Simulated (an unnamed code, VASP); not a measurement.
## ZnO (zincite): VASP beside the unnamed code

One calculation is typed for both programs; each brings its own data sets. How far apart do they land? The cell is taken from a series of runs on this material, whose earlier steps may have relaxed, scaled, displaced or heated it; both programs get it as it stands.

Main program and level: unnamed code; plane waves, with VASP 6.6.1 beside it; PBE with D3(BJ).

## (1) The structure

The structure is hexagonal, space group P6_3mc (No. 186). Conventional cell: a = 3.255 Å, b = 3.255 Å, c = 5.257 Å, α = 90.00°, β = 90.00°, γ = 120.00°. Nearest to Zn lie 4 O at 1.98 to 1.99 Å. Nearest to O lie 4 Zn at 1.98 to 1.99 Å. Farther neighbours and most contacts between anions are not listed.

Structure file:

```cif
data_structure
_symmetry_space_group_name_H-M 'P6_3mc'
_symmetry_Int_Tables_number 186
_cell_length_a 3.2552
_cell_length_b 3.2552
_cell_length_c 5.2572
_cell_angle_alpha 90.000
_cell_angle_beta 90.000
_cell_angle_gamma 120.000
_cell_volume 48.25
loop_
_atom_site_label
_atom_site_type_symbol
_atom_site_symmetry_multiplicity
_atom_site_Wyckoff_symbol
_atom_site_fract_x
_atom_site_fract_y
_atom_site_fract_z
_atom_site_occupancy
Zn1 Zn 2 b 0.33333 0.66667 0.50008 1
O1 O 2 b 0.66667 0.33333 0.37893 1
```

## (2) the unnamed code: zone-centre phonons, PBE with D3(BJ)

The unnamed code runs on its PAW soft_1 files.

Second derivatives magnify differences that forces hide, and they need a tight electronic threshold.

The input, input.yaml:

```yaml
crystal:
  lattice:
    - [3.255247394, 0.0, 0.0]
    - [-1.627623697, 2.8191269388, 0.0]
    - [0.0, 0.0, 5.2572402966]
  atoms:
    - { symbol: Zn, position: [0.3333333333, 0.6666666667, 0.500081426] }
    - { symbol: Zn, position: [0.6666666667, 0.3333333333, 8.1426e-05] }
    - { symbol: O, position: [0.6666666667, 0.3333333333, 0.378928574] }
    - { symbol: O, position: [0.3333333333, 0.6666666667, 0.878928574] }
kpoints:
  mp_grid: { grid: [15, 15, 10] }
hamiltonian:
  xc: pbe
  dispersion: d3bj
  pseudopotentials: { kind: paw, paw: { folder: soft_1 } }
scf:
  occupations: { method: fixed }
output:
  eigenvalues: true
phonons:
  method: dfpt
  dielectric: true
  rigid_motions: translations
```

The run is started by

```bash
dft run input.yaml --threads 8 --pin off --max-ram 16384MiB --backend cpu --events-out ev --progress --plain --runs-dir out
```

Numbers of over 12 decimals in the logs are rounded to 6 here.

What it wrote:

```text
Engine: dft, aarch64-unknown-linux-gnu
Pseudopotentials: kind: paw
Pseudopotential: Zn, paw, valence charge 12, recommended cutoff 420 eV (normal), soft_1/Zn.paw
Pseudopotential: O, paw, valence charge 6, recommended cutoff 420 eV (normal), soft_1/O.paw
Functional definition: PBE
  parameter kappa = 0.804
  parameter beta = 0.066725
  exchange = pbe_x(kappa = kappa, mu = beta*pi^2/3)
  correlation = pbe_c(beta = beta)
Crystal: 4 atoms, lattice volume = 48.245 Å³
Basis set: ecut = 420 eV, 965 PW (Γ), exchange–correlation on 48×48×72 points (8 copies of the dense FFT grid, shifted against one another)
Bands: 22, of which v1, the nominal top of the filled ones, is band 18 counted from 1 (17 counted from 0)
Symmetry: 12 space group operations
k-points: 608 of 2250 (irreducible under 2 space group operations, time reversal used)
Non-local potential: Zn, projectors of the file, l = 0: 2, l = 1: 2, l = 2: 3, l = 3: 1
Non-local potential: O, projectors of the file, l = 0: 2, l = 1: 2, l = 2: 1
PAW form: soft (Blöchl's): semilocal exchange-correlation on the pseudo side does not see the compensation charge
PAW one-centre angular grid: Zn, 590 points (default); XC on 64 Gauss nodes
PAW one-centre angular grid: O, 110 points (default); XC on 64 Gauss nodes
Initial density: superposition of atomic densities (chi_scale 0.1, normalization cell, long waves kept (reshape's long-wave potential 0.00 eV rms))
Initial wavefunctions: pseudopotential atomic-orbital guess
Functional: x = pbe(κ = 0.804, μ = 0.219515), c = pbe(β = 0.066725)
SCF iter   1: F=—  HF=-7775.516217 eV  |F-HF|=—  |Δ(HF+E_count)|=         —  Δρ=1.09e-1  dr2=3.06e0  ethr=3.10e-3  ⟨swp⟩=4.3  Hψ=61260  notcnv=0  defer=1103
preconditioner: auto → Resta (q_TF=auto, 2.598 Å⁻¹)  ε∞=6.4  [insulator: Δε(μ)=1.195 eV  Ē_g=13.801 eV  n_scr=22 (ndim 8)  ℏωp=32.1 eV  f_vac=0.000  ε∞_Penn≈6.4]
SCF iter   2: F=—  HF=-7774.681177 eV  |F-HF|=—  |Δ(HF+E_count)|=   8.35e-1  Δρ=2.31e-2  dr2=2.35e-1  ethr=3.10e-3  ⟨swp⟩=2.1  Hψ=30182  notcnv=0  defer=444
SCF iter   3: F=—  HF=-7774.576237 eV  |F-HF|=—  |Δ(HF+E_count)|=   1.05e-1  Δρ=1.87e-2  dr2=1.36e-1  ethr=6.54e-4  ⟨swp⟩=2.0  Hψ=29207  notcnv=0  defer=1193
SCF iter   4: F=—  HF=-7774.568422 eV  |F-HF|=—  |Δ(HF+E_count)|=   7.82e-3  Δρ=7.32e-3  dr2=1.39e-2  ethr=3.79e-4  ⟨swp⟩=2.0  Hψ=24326  notcnv=0  defer=1209
SCF iter   5: F=—  HF=-7774.578659 eV  |F-HF|=—  |Δ(HF+E_count)|=   1.02e-2  Δρ=2.32e-3  dr2=1.60e-3  ethr=3.85e-5  ⟨swp⟩=2.9  Hψ=30136  notcnv=0  defer=1214
SCF iter   6: F=—  HF=-7774.578880 eV  |F-HF|=—  |Δ(HF+E_count)|=   2.21e-4  Δρ=1.04e-3  dr2=3.65e-4  ethr=4.44e-6  ⟨swp⟩=2.4  Hψ=20524  notcnv=0  defer=1216
SCF iter   7: F=—  HF=-7774.579021 eV  |F-HF|=—  |Δ(HF+E_count)|=   1.42e-4  Δρ=3.16e-4  dr2=2.88e-5  ethr=1.01e-6  ⟨swp⟩=2.0  Hψ=24320  notcnv=0  defer=1216
SCF iter   8: F=—  HF=-7774.579040 eV  |F-HF|=—  |Δ(HF+E_count)|=   1.94e-5  Δρ=4.24e-5  dr2=1.05e-6  ethr=8.00e-8  ⟨swp⟩=2.0  Hψ=23527  notcnv=0  defer=149
SCF iter   9: F=—  HF=-7774.579043 eV  |F-HF|=—  |Δ(HF+E_count)|=   2.23e-6  Δρ=8.74e-6  dr2=3.61e-8  ethr=2.93e-9  ⟨swp⟩=2.0  Hψ=23793  notcnv=0
SCF iter  10: F=—  HF=-7774.579043 eV  |F-HF|=—  |Δ(HF+E_count)|=   5.30e-8  Δρ=1.29e-6  dr2=8.97e-10  ethr=1.00e-10  ⟨swp⟩=2.0  Hψ=23660  notcnv=0
SCF iter  11: F=-7774.579043 eV  HF=-7774.579043 eV  |F-HF|=2.00e-11  |Δ(HF+E_count)|=  8.14e-10  Δρ=2.79e-7  dr2=3.14e-11  ethr=1.00e-12  ⟨swp⟩=8.0  Hψ=83003  notcnv=0
SCF 1 converged in 11 iterations: F = -7774.579043 eV  dr2 = 3.14e-11
  greatest PAW one-centre occupation: 0.987 electrons in one spin orbital (limit 2), on the Zn atom at site 0 (counted from 0), in its partial waves of l = 2
NSCF: frozen V_eff on 4 k-points
DFPT response loops at Γ: preconditioner auto → Resta (q_TF=auto, 2.598 Å⁻¹)  ε∞=8.8 (no band partly filled); β = 1.00, the filter's whole step (`scf.mixing.beta` (0.50) is not read by the response loops at its default; to damp them type it under 1.00, their step now; it binds the ground state too); Broyden in place of MSR1
── the response to a field inside a basis, on 16×16×10 k-points: an SCF that follows is theirs, and a resumed run solves both again ──
Bands: 19, of which v1, the nominal top of the filled ones, is band 18 counted from 1 (17 counted from 0)
k-points: 360 of 2560 (irreducible under 4 space group operations, time reversal used)
Initial density: handed on by an earlier stage of this run
Initial wavefunctions: pseudopotential atomic-orbital guess (no wavefunctions were taken with the density)
Eigensolver: Dense (360 Hₖ)
SCF iter   1: F=—  HF=-7774.579181 eV  |F-HF|=—  |Δ(HF+E_count)|=         —  Δρ=4.54e-4  dr2=2.46e-5  ethr=1.00e-1
preconditioner: auto → Resta (q_TF=auto, 2.598 Å⁻¹)  ε∞=10.9  [insulator: Δε(μ)=0.972 eV  Ē_g=10.200 eV  n_scr=22 (ndim 8)  ℏωp=32.1 eV  f_vac=0.037  ε∞_Penn≈10.9]
SCF iter   2: F=—  HF=-7774.579185 eV  |F-HF|=—  |Δ(HF+E_count)|=   3.81e-6  Δρ=4.23e-4  dr2=3.84e-5  ethr=6.82e-8
SCF iter   3: F=—  HF=-7774.579184 eV  |F-HF|=—  |Δ(HF+E_count)|=   1.35e-6  Δρ=7.97e-5  dr2=8.57e-7  ethr=6.82e-8
SCF iter   4: F=—  HF=-7774.579181 eV  |F-HF|=—  |Δ(HF+E_count)|=   3.19e-6  Δρ=2.46e-5  dr2=1.20e-7  ethr=2.38e-9
SCF iter   5: F=-7774.579181 eV  HF=-7774.579181 eV  |F-HF|=4.38e-8  |Δ(HF+E_count)|=   2.89e-7  Δρ=1.82e-5  dr2=7.69e-8  ethr=3.33e-10
SCF 1 converged in 5 iterations: F = -7774.579181 eV  dr2 = 7.69e-8
DFPT response loops at Γ: preconditioner auto → Resta (q_TF=auto, 2.598 Å⁻¹)  ε∞=7.9 (no band partly filled); β = 1.00, the filter's whole step (`scf.mixing.beta` (0.50) is not read by the response loops at its default; to damp them type it under 1.00, their step now; it binds the ground state too); Broyden in place of MSR1
WARN: field response: inside a basis, on 16×16×10 points, no mesh in reach settles it: take ε∞, Z* and everything formed from them with what they may err, as stated (eps_inf_uncertainty, zstar_uncertainty_e), and compare with field_mesh: kpoints on a denser kpoints.mp_grid
WARN: field response: ε∞ stands inside a basis, on 16×16×10 points; the force constants stand on the 15×15×10 k-mesh, whose period is 12.38 times the interband length at k = (0.0000, 0.0000, 0.0000), direct gap 0.772 eV, under 14: take them and everything formed from them as unconverged, and compare with a denser kpoints.mp_grid
SCF converged after 11 iterations
Free energy (F): -7774.579043 eV
Harris-Foulkes:  -7774.579043 eV  (|F-HF|=2.00e-11)
Internal energy: -7774.579043 eV  (E = F + TS)
E sigma→0 (E₀):  -7774.579043 eV
Fermi energy:    6.984384 eV
--- Per-component energies (eV) ---
  E_band       = 58.320626
  E_kinetic    = 629.502745
  E_local      = -4460.557934  (includes V_loc(G=0)·N_el)
  E_nonlocal   = 1755.835452
  E_hartree    = 1675.517623
  E_xc         = -298.239917
  E_vxc        = -282.447321  (∫ρ·V_xc dr)
  E_paw        = -4126.250508  (= ΣΔE_a)
  E_vpaw       = -935.048697  (= ΣTr[D̂ρ^β])
  E_aug_tail   = 0.001057  (compensation charges beyond the density's cutoff)
  E_ewald      = -2949.502719
  E_disp       = -0.884842  (pairwise vdW)
  E_smearing   = -0.000000  (= −TS)
  E_closure    = 0.000000  (closes the sum)
  Σ components = -7774.579043   (vs F -7774.579043, Δ=0.00e0)
--- Band table (eV; the first three rows and the last of 608) ---
  k-point 0: bands = [... 14 lower, 6.2080, 6.8979, 6.9844, 6.9844, 7.7563, 12.1785, 15.1254, 19.8592]
  k-point 1: bands = [... 14 lower, 6.2274, 6.6356, 6.9660, 6.9660, 8.0501, 12.0898, 15.2038, 19.8597]
  k-point 2: bands = [... 14 lower, 6.2836, 6.2836, 6.9120, 6.9120, 8.5909, 11.8371, 15.4347, 19.6596]
  k-point 607: bands = [... 14 lower, 4.3704, 4.3975, 5.8002, 5.9327, 12.4055, 14.5175, 15.5068, 15.5804]
--- Phonons (Γ-DFPT): 4 representative perturbations + reference, on 608 of 2250 k-points (Σ response iterations 16) ---
  k mesh reduced under 2 symmetry operations, with k and −k counted as one. Each operation leaves every solved perturbation unchanged. A smaller set is not considered because the run solves the response to a homogeneous field
  ASR residual: 2.409e-4 → 0.000e0 eV/Å²; symmetrization residual: 2.261e-6 eV/Å²
  pairwise dispersion correction: d3bj (s6 = 1.0, s8 = 0.7875, a1 = 0.4289, a2_bohr = 4.4407), with the weights of each atom's references fixed at the reference crystal's, and the forces and stress that the weights' published response gives there kept as a pressure on the atom's counted neighbours (hamiltonian.dispersion)
  ASR residual per site (eV/Å²): 2.43e-5 2.43e-5 2.41e-4 2.41e-4
  Γ frequencies (cm⁻¹): 0.00 0.00 0.00 87.42 87.42 250.31 362.04 381.57 381.57 412.81 412.81 524.37
  ε∞ (high-frequency dielectric tensor):
        5.123280     0.000000     0.000000
        0.000000     5.123280    -0.000000
       -0.000000    -0.000000     5.183160
  ε⁰ (static dielectric tensor: ions relaxed, cell fixed):
        9.998061    -0.000000     0.000000
       -0.000000     9.998061     0.000000
        0.000000     0.000000    10.888263
  ε⁰ − ε∞ (ionic part):
        4.874781    -0.000000     0.000000
       -0.000000     4.874781     0.000000
        0.000000     0.000000     5.705103
  softest optical mode at Γ: 87.42 cm⁻¹; the repairs (sum rule, projections) moved no ω² at Γ by more than (2.13 cm⁻¹)²
  Born effective charges Z* (e; rows j = field, columns β = displacement):
    site 0:
         2.11477    0.00000    0.00000
         0.00000    2.11477   -0.00000
         0.00000    0.00000    2.17071
    site 1:
         2.11477    0.00000   -0.00000
        -0.00000    2.11477   -0.00000
         0.00000    0.00000    2.17071
    site 2:
        -2.11477   -0.00000    0.00000
        -0.00000   -2.11477   -0.00000
         0.00000    0.00000   -2.17071
    site 3:
        -2.11477   -0.00000   -0.00000
        -0.00000   -2.11477    0.00000
        -0.00000   -0.00000   -2.17071
  Z* charge neutrality: 1.667e-3 e pre-enforcement
  solved inside a basis spanned on kpoints, on 16×16×10 k-points, which do not settle them: ε∞ is read to err by 8.3e-2, Z* by 5.2e-2 e (field_mesh: kpoints solves on kpoints); Z* is corrected for what the basis lacks
  optical modes at Γ without the LO–TO term, one row a degenerate level:
      ω (cm⁻¹)  modes    IR ((D/Å)²/amu)
         87.42      2             0.0000
        250.31      1             0.0000
        362.04      1            16.9149
[...]
optical modes at Γ + LO–TO along q̂ = [1.0000, 0.0000, 0.0000]:
      ω (cm⁻¹)  modes    IR ((D/Å)²/amu)
[...]
optical modes at Γ + LO–TO along q̂ = [0.0000, 1.0000, 0.0000]:
      ω (cm⁻¹)  modes    IR ((D/Å)²/amu)
[...]
524.37      1             0.0000
        533.03      1            16.0543
  optical modes at Γ + LO–TO along q̂ = [0.0000, 0.0000, 1.0000]:
      ω (cm⁻¹)  modes    IR ((D/Å)²/amu)
         87.42      2             0.0000
        250.31      1             0.0000
        381.57      2            32.1086
        412.81      2             0.0000
        524.37      1             0.0000
        524.73      1            16.9149
```

The job ended after 1.7 min (8 threads of Arm Neoverse V2, shared host; peak memory 3 GiB).

The column dr2 measures how far the density is from self-consistency, as an energy; F and HF (Harris–Foulkes) agree once it is small.

[end of part 1 of 2]

[Lines on the potential files, build, host, timing and source positions are cut from VASP's logs without a mark.]

[Logs are printed without paths, hosts, clocks, repeated set-up lines and the standing remarks that a program may print on its own settings, such as how far it seeks lower states.]

[Hosts, paths, dates, database ids (printed as entryN), source tags and the programs' standing remarks are cut or masked in the printed files.]

[VASP runs that did not converge can be left out without a line of their own.]
